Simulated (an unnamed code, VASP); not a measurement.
# Sn: VASP beside the unnamed code

One calculation is typed for both programs; each brings its own data sets. How far apart do they land? Of the first pair: The structure shown is the start of the unnamed-code relaxation below; VASP solves that cell, so the two are compared at the walk's first step.

Main program and level: unnamed code; plane waves, with VASP 6.6.1 beside it; PBEsol.

## Step 1: The starting structure

The structure is orthorhombic, space group Imma (No. 74). Conventional cell: a = 4.626 Å, b = 4.716 Å, c = 6.506 Å, α = 90.00°, β = 90.00°, γ = 90.00°. Nearest to Sn lie 4 Sn at 2.83 to 2.86 Å. That group holds within 0.01 Å; judged at 0.001 Å it is C2/m (No. 12).

As a file:

```cif
data_structure
_symmetry_space_group_name_H-M 'Imma'
_symmetry_Int_Tables_number 74
_cell_length_a 4.6258
_cell_length_b 4.7165
_cell_length_c 6.5056
_cell_angle_alpha 90.000
_cell_angle_beta 90.000
_cell_angle_gamma 90.000
_cell_volume 141.94
loop_
_atom_site_label
_atom_site_type_symbol
_atom_site_symmetry_multiplicity
_atom_site_Wyckoff_symbol
_atom_site_fract_x
_atom_site_fract_y
_atom_site_fract_z
_atom_site_occupancy
Sn1 Sn 4 e 0.00000 0.25000 0.37558 1
```

## Step 2: unnamed code: relaxation, PBEsol

The unnamed code runs on its PAW soft_1 files.

The two programs are compared at the cell with which this relaxation starts, whose forces are those of its first step.

Contents of input.yaml:

```yaml
crystal:
  lattice:
    - [0.0320496643, 3.3030108803, 3.2528123458]
    - [3.3030108803, 0.0320496643, 3.2528123458]
    - [3.3350605446, 3.3350605446, 0.0]
  atoms:
    - { symbol: Sn, position: [0.5007097341, 0.5007097341, 0.4991611906] }
    - { symbol: Sn, position: [0.7492902659, 0.7492902659, 0.7508388094] }
  conventional_axes: [[0, 0, 1], [1, -1, 0], [1, 1, -1]]
kpoints:
  mp_grid: { grid: [12, 12, 12], shift: [0.5, 0.5, 0.5] }
hamiltonian:
  xc: pbesol
  pseudopotentials: { kind: paw, paw: { folder: soft_1 }, xc_functional: pbe }
scf:
  occupations: { method: gaussian, width: 0.015 }
output:
  forces: true
  stress: true
  eigenvalues: true
relax:
  adjacent_minimum: "off"
  f_tol: 0.001
  max_steps: 60
  cell: { stress_tol: 0.01, fix: [a, angles] }
```

Command:

```bash
$ dft run input.yaml --threads 4 --pin off --max-ram 10240MiB --backend cpu --events-out ev --progress --plain --runs-dir out
```

Numbers of over 12 decimals in the logs are rounded to 6 here.

Output:

```text
Engine: dft, aarch64-unknown-linux-gnu
Pseudopotentials: kind: paw
Pseudopotential: Sn, paw, valence charge 14, recommended cutoff 420 eV (normal), soft_1/Sn.paw
Functional definition: PBEsol
  exchange = pbesol_x
  correlation = pbesol_c
Crystal: 2 atoms, lattice volume = 70.969 Å³
Basis set: ecut = 420 eV, 1395 PW (Γ), exchange–correlation on 64×64×64 points (8 copies of the dense FFT grid, shifted against one another)
Bands: 18, of which v1, the nominal top of the filled ones, is band 14 counted from 1 (13 counted from 0)
Symmetry: 4 space group operations
Space group: C2/m (ITA 12), of the structure as read, at distance tolerance 4.1e-5 Å
k-points: 468 of 1728
Non-local potential: Sn, projectors of the file, l = 0: 2, l = 1: 2, l = 2: 2, l = 3: 1
PAW form: soft (Blöchl's): semilocal exchange-correlation on the pseudo side does not see the compensation charge
PAW frozen core: Sn, regenerated for the run's functional, and the local potential with it (the file was generated under x = pbe(κ = 0.804, μ = 0.219515), c = pbe(β = 0.066725))
PAW one-centre angular grid: Sn, 590 points (default); XC on 64 Gauss nodes
Initial density: superposition of atomic densities (chi_scale 0.1, normalization cell)
Initial wavefunctions: pseudopotential atomic-orbital guess
Functional: x = pbesol(κ = 0.804, μ = 0.123457), c = pbesol(β = 0.046)
SCF iter   1: F=—  HF=-11899.708471 eV  |F-HF|=—  |Δ(HF+E_count)|=         —  Δρ=2.08e-2  dr2=3.26e-1  ethr=3.10e-3  ⟨swp⟩=6.1  Hψ=46529  notcnv=0
preconditioner: auto → none  [insulator: Δε(μ)=0.019 eV  Ē_g=19.811 eV  σ=0.015 eV  W_gap=0.63  n_scr=14 (ndim 8)  ℏωp=23.3 eV  f_vac=0.010  D(μ)=0.12/eV (n_scr^D=0)  ε∞_Penn≈2.4]
SCF iter   2: F=—  HF=-11899.647304 eV  |F-HF|=—  |Δ(HF+E_count)|=   6.12e-2  Δρ=9.41e-3  dr2=6.06e-2  ethr=1.16e-3  ⟨swp⟩=2.0  Hψ=14014  notcnv=0
SCF iter   3: F=—  HF=-11899.640386 eV  |F-HF|=—  |Δ(HF+E_count)|=   6.92e-3  Δρ=8.64e-4  dr2=3.61e-4  ethr=2.16e-4  ⟨swp⟩=2.8  Hψ=12152  notcnv=0
SCF iter   4: F=—  HF=-11899.640536 eV  |F-HF|=—  |Δ(HF+E_count)|=   1.50e-4  Δρ=3.60e-4  dr2=4.48e-5  ethr=1.29e-6  ⟨swp⟩=2.0  Hψ=16816  notcnv=0
SCF iter   5: F=—  HF=-11899.640541 eV  |F-HF|=—  |Δ(HF+E_count)|=   5.17e-6  Δρ=6.74e-5  dr2=2.07e-6  ethr=1.60e-7  ⟨swp⟩=2.0  Hψ=14977  notcnv=0
SCF iter   6: F=—  HF=-11899.640542 eV  |F-HF|=—  |Δ(HF+E_count)|=   7.55e-7  Δρ=1.29e-5  dr2=1.48e-7  ethr=7.39e-9  ⟨swp⟩=2.0  Hψ=14816  notcnv=0
SCF iter   7: F=-11899.640542 eV  HF=-11899.640542 eV  |F-HF|=3.97e-9  |Δ(HF+E_count)|=   2.43e-8  Δρ=2.06e-6  dr2=2.36e-9  ethr=3.57e-10  ⟨swp⟩=6.0  Hψ=39662  notcnv=0
SCF 1 converged in 7 iterations: F = -11899.640542 eV  dr2 = 2.36e-9
  greatest PAW one-centre occupation: 0.991 electrons in one spin orbital (limit 2), on the Sn atom at site 1 (counted from 0), in its partial waves of l = 2
relax step   1: F+E_penalty+E_count = -11899.64054195 eV  Δ(F+E_penalty+E_count) = +0.000e0 eV  max|allowed force component| = 7.621e-2 eV/Å  Δτ_max = 0.0000 Å  P = -0.601 GPa  Ω = 70.969 Å³  fix = [a, alpha, beta, gamma]  reactions: a -1.523 GPa; beta +0.045 GPa/rad  (7 SCF iters, dr2 threshold 1.00e-7 eV, accepted)
[...]
relax step   3: F+E_penalty+E_count = -11899.64125039 eV  Δ(F+E_penalty+E_count) = -7.084e-4 eV  max|allowed force component| = 5.755e-3 eV/Å  Δτ_max = 0.0058 Å  P = -0.479 GPa  Ω = 70.734 Å³  energy of the carried Pulay correction = +9.616e-6 eV  fix = [a, alpha, beta, gamma]  reactions: a -1.251 GPa; beta +0.032 GPa/rad  (7 SCF iters, accepted)
[...]
relax step   4: F+E_penalty+E_count = -11899.64131752 eV  Δ(F+E_penalty+E_count) = -6.713e-5 eV  max|allowed force component| = 2.373e-3 eV/Å  Δτ_max = 0.0008 Å  P = -0.401 GPa  Ω = 70.594 Å³  energy of the carried Pulay correction = +1.536e-5 eV  fix = [a, alpha, beta, gamma]  reactions: a -1.176 GPa; beta +0.027 GPa/rad  (4 SCF iters, dr2 threshold 4.00e-8 eV, accepted)
[...]
relax step   5: F+E_penalty+E_count = -11899.64132044 eV  Δ(F+E_penalty+E_count) = -2.917e-6 eV  max|allowed force component| = 7.110e-4 eV/Å  Δτ_max = 0.0002 Å  P = -0.391 GPa  Ω = 70.576 Å³  energy of the carried Pulay correction = +1.611e-5 eV  fix = [a, alpha, beta, gamma]  reactions: a -1.174 GPa; beta +0.028 GPa/rad  (3 SCF iters, dr2 threshold 9.25e-10 eV, accepted)
[...]
relax step   6: F+E_penalty+E_count = -11899.64130448 eV  Δ(F+E_penalty+E_count) = +1.596e-5 eV  max|allowed force component| = 7.114e-4 eV/Å  Δτ_max = 0.0000 Å  P = -0.391 GPa  Ω = 70.576 Å³  fix = [a, alpha, beta, gamma]  reactions: a -1.174 GPa; beta +0.028 GPa/rad  stress off target by 2.08e-3 GPa on what of the cell is left free  SCF on the basis re-selected at this cell (its energy is not comparable with the rows above)  (5 SCF iters)
basis re-selected at this cell: Δ(F+E_penalty+E_count) = +1.596e-5 eV, ΔP = -0.000 GPa vs the last step (what re-selecting the basis moved, of the pressure what is left beyond the Pulay correction that the steps carried, after the strain that the cell walked since its last selection, with what the two solves' SCF thresholds leave and, on support functions, any second-order correction that the steps lacked; it is no m [...]
SCF converged after 5 iterations
Free energy (F): -11899.641304 eV
Harris-Foulkes:  -11899.641304 eV  (|F-HF|=9.09e-12)
Internal energy: -11899.641268 eV  (E = F + TS)
E sigma→0 (E₀):  -11899.641286 eV
Entropy (-TS):   -0.000036 eV (-0.018 meV/atom)
Fermi energy:    7.343017 eV
--- Per-component energies (eV) ---
  E_band       = -259.432492
  E_kinetic    = 336.507359
  E_local      = -2661.565388  (includes V_loc(G=0)·N_el)
  E_nonlocal   = 293.761712
  E_hartree    = 1290.241609
  E_xc         = -248.787666
  E_vxc        = -160.072581  (∫ρ·V_xc dr)
  E_paw        = -8592.594203  (= ΣΔE_a)
  E_vpaw       = -648.547405  (= ΣTr[D̂ρ^β])
  E_aug_tail   = 0.000579  (compensation charges beyond the density's cutoff)
  E_ewald      = -2317.774950
  E_core_change = 0.569679  (= ΣΔE_core)
  E_smearing   = -0.000036  (= −TS)
  E_closure    = -0.000000  (closes the sum)
  Σ components = -11899.641304   (vs F -11899.641304, Δ=0.00e0)
--- Forces (eV/Å), atoms counted from 1 ---
  atom   1  Sn     0.00007085     0.00007085    -0.00071141
  atom   2  Sn    -0.00007085    -0.00007085     0.00071141
  max |Σ_I F_I| component: 0.00e0 eV/Å
--- Stress (GPa, compression-positive) ---
       -0.585835      -0.587886      -0.019965
       -0.587886      -0.585835      -0.019965
       -0.019965      -0.019965      -0.002081
  P = ⅓ Tr σ = -0.3913 GPa (-3.913 kbar)
--- Band table (eV; the first three rows and the last of 468) ---
  k-point 0: bands = [... 10 lower, -3.0772, 6.1287, 7.3611, 7.4107, 7.5554, 9.4622, 9.5029, 9.6029]
  k-point 1: bands = [... 10 lower, -2.9933, 5.3114, 7.0372, 7.3374, 7.9545, 9.6939, 9.7144, 9.9124]
  k-point 2: bands = [... 10 lower, -2.7850, 4.1793, 6.6591, 7.0671, 8.0034, 10.0111, 10.1862, 10.7208]
  k-point 467: bands = [... 10 lower, -1.5101, 1.1104, 5.6254, 6.2277, 7.9283, 10.4325, 10.7628, 13.1812]
--- Relaxed structure (5 steps of the walk, 4 accepted, 1 SCFs on fresh bases) ---
  F+E_penalty+E_count = -11899.64130448 eV   max|allowed force component| = 7.114e-4 eV/Å   (the final SCF, on the basis selected at the relaxed cell)
  cell:  # Å, volume = 70.5760 Å³
    - [0.033898, 3.301162, 3.238466]
    - [3.301162, 0.033898, 3.238466]
    - [3.3350605446, 3.3350605446, 0.0]
  atoms:
    - { symbol: Sn, position: [0.501692, 0.501692, 0.498248] }
    - { symbol: Sn, position: [0.748308, 0.748308, 0.751752] }
```

Wall time 41 s (4 threads of Arm Neoverse V2, shared host); peak memory 0.76 GiB.

(Part 1 of 4 ends here.)

[Lines on the potential files, build, host, timing and source positions are cut from VASP's logs without a mark.]

[Logs are printed without paths, hosts, clocks, repeated set-up lines and the standing remarks that a program may print on its own settings, such as how far it seeks lower states.]

[Hosts, paths, dates, database ids (printed as entryN), source tags and the programs' standing remarks are cut or masked in the printed files.]

[VASP runs that did not converge can be left out without a line of their own.]
